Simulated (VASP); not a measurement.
# YSi (Cmcm) in VASP: further runs

Runs on YSi. Level: LDA+U. Tasks: single point, relaxation of cell and atoms.

Everything below comes from runs of VASP 6.6.1. Logs are shortened: lines on timing, memory, paths and dates and some standing lists are left out, and cuts for length are marked.

**1. The cell of the first run**

It takes space group Cmcm (No. 63, orthorhombic). The conventional cell has a = 4.326 Å, b = 10.791 Å, c = 3.920 Å, α = 90.00°, β = 90.00°, γ = 90.00°. Y (site symmetry m2m) has 7 Si at 2.99 to 3.21 Å and 8 Y at 3.61 to 3.92 Å within 4.0 Å. Si (site symmetry m2m) has 2 Si at 2.60 Å and 7 Y at 2.99 to 3.21 Å within 3.4 Å.

**2. Single point, LDA+U**

INCAR reads:

```
SYSTEM = YSi
PREC     = Accurate       ! precision mode
ENCUT    = 520            ! plane-wave cutoff, eV
EDIFF    = 1E-6           ! SCF threshold, eV
ISMEAR   = -1             ! smearing method
SIGMA    = 0.05           ! smearing width, eV
LREAL    = .FALSE.        ! projectors in reciprocal space
LASPH    = .TRUE.         ! aspherical terms in the spheres
NELM     = 150            ! most SCF steps
ALGO     = Normal         ! electronic algorithm
ISIF     = 2              ! what is computed and relaxed
LWAVE    = .FALSE.        ! write WAVECAR
LCHARG   = .FALSE.        ! write CHGCAR
LMAXMIX  = 4              ! l up to which the mixer works
LDAU     = .TRUE.         ! DFT+U
LDAUTYPE = 2            
LDAUL    = 2 -1           ! shell
LDAUU    = 6.2 0          ! U, eV
LDAUJ    = 0 0          
LDAUPRINT= 1            
GGA      = CA             ! functional
NBANDS   = 23             ! bands
```

KPOINTS reads:

```
Automatic mesh
0
G
  7 7 7
  0 0 0
```

POSCAR reads:

```
YSi
1.0
    2.1627950451     -5.3955626710      0.0000000000
    2.1627950451      5.3955626710      0.0000000000
    0.0000000000      0.0000000000      3.9203121284
Y Si
2 2
Direct
    0.8596141419      0.1403858581      0.2500000000
    0.1403858581      0.8596141419      0.7500000000
    0.5793147407      0.4206852593      0.2500000000
    0.4206852593      0.5793147407      0.7500000000
```

Potentials or basis: VASP PAW LDA potentials, release 64 (Y_sv, Si).

Run with:

```console
$ cat potpaw_LDA.64/Y_sv/POTCAR potpaw_LDA.64/Si/POTCAR > POTCAR
$ mpirun -np 1 vasp_std > vasp.out
```

OUTCAR:

```text
SYSTEM = YSi
   PREC = Accurate
   ENCUT = 520
   EDIFF = 1E-6
   ISMEAR = -1
   LREAL = .FALSE.
   LASPH = .TRUE.
   NELM = 150
   ISIF = 2
   GGA = CA

 ion  position               nearest neighbor table
   1  0.860  0.140  0.250-   4 2.99   4 2.99   4 2.99   4 2.99   3 3.02   3 3.21   3 3.21   2 3.61
                             2 3.61   2 3.76   2 3.76   2 3.76   2 3.76
   2  0.140  0.860  0.750-   3 2.99   3 2.99   3 2.99   3 2.99   4 3.02   4 3.21   4 3.21   1 3.61
                             1 3.61   1 3.76   1 3.76   1 3.76   1 3.76
   3  0.579  0.421  0.250-   4 2.60   4 2.60   2 2.99   2 2.99   2 2.99   2 2.99   1 3.02   1 3.21
                             1 3.21
   4  0.421  0.579  0.750-   3 2.60   3 2.60   1 2.99   1 2.99   1 2.99   1 2.99   2 3.02   2 3.21
                             2 3.21

  LATTYP: Found a base centered orthorhombic cell.
 ALAT       =     4.3255900902
 B/A-ratio  =     2.4947175107
 C/A-ratio  =     0.9063068961

  Lattice vectors:

 A1 = (   2.1627950451,  -5.3955626710,   0.0000000000)
 A2 = (   2.1627950451,   5.3955626710,   0.0000000000)
 A3 = (   0.0000000000,   0.0000000000,   3.9203121284)

Analysis of symmetry for initial positions (statically):
=====================================================================
 Subroutine PRICEL returns:
 Original cell was already a primitive cell.

 Routine SETGRP: Setting up the symmetry group for a
 base centered orthorhombic supercell.

 Subroutine GETGRP returns: Found  8 space group operations
 (whereof  4 operations were pure point group operations)
 out of a pool of  8 trial point group operations.

The static configuration has the point symmetry C_2h.
 The point group associated with its full space group is D_2h.

Analysis of symmetry for dynamics (positions and initial velocities):
=====================================================================
 Subroutine PRICEL returns:
 Original cell was already a primitive cell.

 Routine SETGRP: Setting up the symmetry group for a
 base centered orthorhombic supercell.

 Subroutine GETGRP returns: Found  8 space group operations
[... 192 lines left out ...]
  0.0000  0.0000  0.0000  0.0986  0.0000
 -0.0000  0.0000  0.0064  0.0000  0.0798

spin component  2

  0.0673 -0.0000 -0.0000  0.0000 -0.0000
 -0.0000  0.0725  0.0000  0.0000  0.0000
 -0.0000  0.0000  0.0666  0.0000  0.0064
  0.0000  0.0000  0.0000  0.0986  0.0000
 -0.0000  0.0000  0.0064  0.0000  0.0798

 occupancies and eigenvectors

  o =  0.0640  v =  0.0000  0.0000 -0.9275  0.0000  0.3739  0.0000  0.0000  0.0000  0.0000  0.0000      0.0000  0.0000  0.0000  0.0000  0.0000  0.0000  0.0000  0.0000  0.0000  0.0000
  o =  0.0640  v =  0.0000  0.0000  0.0000  0.0000  0.0000  0.0000  0.0000 -0.9275  0.0000  0.3739      0.0000  0.0000  0.0000  0.0000  0.0000  0.0000  0.0000  0.0000  0.0000  0.0000
  o =  0.0673  v =  1.0000  0.0000  0.0000  0.0000  0.0000  0.0000  0.0000  0.0000  0.0000  0.0000      0.0000  0.0000  0.0000  0.0000  0.0000  0.0000  0.0000  0.0000  0.0000  0.0000
  o =  0.0673  v =  0.0000  0.0000  0.0000  0.0000  0.0000  1.0000  0.0000  0.0000  0.0000  0.0000      0.0000  0.0000  0.0000  0.0000  0.0000  0.0000  0.0000  0.0000  0.0000  0.0000
  o =  0.0725  v =  0.0000  1.0000  0.0000  0.0000  0.0000  0.0000  0.0000  0.0000  0.0000  0.0000      0.0000  0.0000  0.0000  0.0000  0.0000  0.0000  0.0000  0.0000  0.0000  0.0000
  o =  0.0725  v =  0.0000  0.0000  0.0000  0.0000  0.0000  0.0000  1.0000  0.0000  0.0000  0.0000      0.0000  0.0000  0.0000  0.0000  0.0000  0.0000  0.0000  0.0000  0.0000  0.0000
  o =  0.0824  v =  0.0000  0.0000  0.0000  0.0000  0.0000  0.0000  0.0000 -0.3739 -0.0000 -0.9275      0.0000  0.0000  0.0000  0.0000  0.0000  0.0000  0.0000  0.0000  0.0000  0.0000
  o =  0.0824  v =  0.0000  0.0000 -0.3739 -0.0000 -0.9275  0.0000  0.0000  0.0000  0.0000  0.0000      0.0000  0.0000  0.0000  0.0000  0.0000  0.0000  0.0000  0.0000  0.0000  0.0000
  o =  0.0986  v =  0.0000  0.0000  0.0000  0.0000  0.0000  0.0000  0.0000 -0.0000 -1.0000  0.0000      0.0000  0.0000  0.0000  0.0000  0.0000  0.0000  0.0000  0.0000  0.0000  0.0000
  o =  0.0986  v =  0.0000  0.0000 -0.0000 -1.0000  0.0000  0.0000  0.0000  0.0000  0.0000  0.0000      0.0000  0.0000  0.0000  0.0000  0.0000  0.0000  0.0000  0.0000  0.0000  0.0000

 number of electron      29.9999999 magnetization

 Free energy of the ion-electron system (eV)
  ---------------------------------------------------
  ext. energy  EPLUGINS =         0.00000000
  ---------------------------------------------------
  free energy    TOTEN  =       -24.18308504 eV

  energy without entropy =      -24.16375227  energy(sigma->0) =      -24.17341866

 E-fermi :   5.8651     XC(G=0): -10.3223

 val. band max:        5.8575548264   @ k =  -0.4286   0.1429   0.1429
 cond. band min:       5.8697164409   @ k =   0.0000   0.0000   0.1429
 fundamental gap:      0.0121616145
 Fermi energy:         5.8650899251

 k-point     1 :       0.0000    0.0000    0.0000
  band No.  band energies     occupation
      1     -37.9599      2.00000
      2     -37.9152      2.00000
      3     -18.2167      2.00000
      4     -18.0396      2.00000
      5     -18.0135      2.00000
      6     -17.9763      2.00000
[... 613 lines left out ...]
     22      10.4834      0.00000
     23      10.7370      0.00000

 [... further k-points ...]

------------------------ aborting loop because EDIFF is reached ----------------------------------------

  FORCE on cell =-STRESS in cart. coord.  units (eV):
  Direction    XX          YY          ZZ          XY          YZ          ZX
  --------------------------------------------------------------------------------------
  -------------------------------------------------------------------------------------
  Total        1.0274529      0.0075727      0.2711231      0.0000000      0.0000000      0.0000000
  in kB       17.9915995      0.1326042      4.7476025      0.0000000      0.0000000      0.0000000
  external PRESSURE =       7.6239354 kB  Pullay stress =       0.0000000 kB

 VOLUME and BASIS-vectors are now :
 -----------------------------------------------------------------------------
  energy-cutoff  :      520.00
  volume of cell :       91.50
      direct lattice vectors                 reciprocal lattice vectors
     2.162795045 -5.395562671  0.000000000     0.231182331 -0.092668741  0.000000000
     2.162795045  5.395562671  0.000000000     0.231182331  0.092668741  0.000000000
     0.000000000  0.000000000  3.920312128     0.000000000  0.000000000  0.255081730

 POSITION                                       TOTAL-FORCE (eV/Angst)
 -----------------------------------------------------------------------------------
      2.16280     -3.88064      0.98008         0.000000      0.072704      0.000000
      2.16280      3.88064      2.94023         0.000000     -0.072704     -0.000000
      2.16280     -0.85590      0.98008         0.000000      0.418756     -0.000000
      2.16280      0.85590      2.94023         0.000000     -0.418756     -0.000000
 -----------------------------------------------------------------------------------
    total drift:                                0.000000      0.000000     -0.000000

  FREE ENERGIE OF THE ION-ELECTRON SYSTEM (eV)
  ---------------------------------------------------
  free  energy   TOTEN  =       -24.1830850445 eV

  energy  without entropy=      -24.1637522725  energy(sigma->0) =      -24.17341866
```

OSZICAR:

```text
N       E                     dE             d eps       ncg     rms          rms(c)
DAV:   1     0.121323822997E+03    0.12132E+03   -0.14112E+04  2944   0.121E+03
DAV:   2    -0.165062222649E+02   -0.13783E+03   -0.13220E+03  3477   0.271E+02
DAV:   3    -0.262783195101E+02   -0.97721E+01   -0.96246E+01  5201   0.468E+01
DAV:   4    -0.267381861552E+02   -0.45987E+00   -0.45841E+00  3858   0.985E+00
DAV:   5    -0.267515137475E+02   -0.13328E-01   -0.13326E-01  4598   0.154E+00    0.395E+01
DAV:   6    -0.244504136396E+02    0.23011E+01   -0.42236E+00  3448   0.883E+00    0.304E+01
DAV:   7    -0.242540662048E+02    0.19635E+00   -0.33347E+00  4128   0.809E+00    0.105E+01
DAV:   8    -0.241925887967E+02    0.61477E-01   -0.73368E-01  3643   0.360E+00    0.276E+00
DAV:   9    -0.241836884265E+02    0.89004E-02   -0.47449E-02  3994   0.116E+00    0.678E-01
DAV:  10    -0.241832283405E+02    0.46009E-03   -0.10278E-02  4198   0.624E-01    0.332E-01
DAV:  11    -0.241830852264E+02    0.14311E-03   -0.11776E-03  3679   0.230E-01    0.542E-02
DAV:  12    -0.241830873812E+02   -0.21547E-05   -0.91386E-05  3977   0.527E-02    0.964E-02
DAV:  13    -0.241830846844E+02    0.26968E-05   -0.13127E-05  3774   0.212E-02    0.780E-03
DAV:  14    -0.241830850445E+02   -0.36016E-06   -0.10163E-06  2605   0.675E-03
   1 F= -.24183085E+02 E0= -.24173419E+02  d E =-.193328E-01
```

Run time: 3.4 min. Hardware: 1 thread of AMD EPYC 9R14 (Zen 4), shared host; peak memory 0.27 GiB.

Results:

| Property | Result |
| --- | --- |
| Free energy | -24.1831 eV |
| Pressure | 0.8 GPa |
| Largest force | 0.419 eV/Å |
| Band gap on the k mesh | zero (bands 15 and 16 overlap by 1.53 eV) |

Forces in eV/Å, atoms in the order of the input:
```
Y    0.000  0.073  0.000
Y    0.000 -0.073  0.000
Si   0.000  0.419  0.000
Si   0.000 -0.419  0.000
```

Levels at points of the mesh, in eV from the Fermi level:
```csv
k point,band 12,band 13,band 14,band 15,band 16,band 17,band 18,band 19
"(0.00, 0.00, 0.00)",-2.39,-1.82,-1.04,0.03,0.30,2.00,2.46,2.66
```

Eigenvalues of the final occupation matrices:
```
    site  spin  trace               eigenvalues
site 1 d     1   0.38  0.06 0.07 0.07 0.08 0.10
site 1 d     2   0.38  0.06 0.07 0.07 0.08 0.10
site 2 d     1   0.38  0.06 0.07 0.07 0.08 0.10
site 2 d     2   0.38  0.06 0.07 0.07 0.08 0.10
```

Caveat: U without spin polarisation on a metal has little footing; the U is typed as a test and isn't derived for this compound.

[end of part 1 of 2]
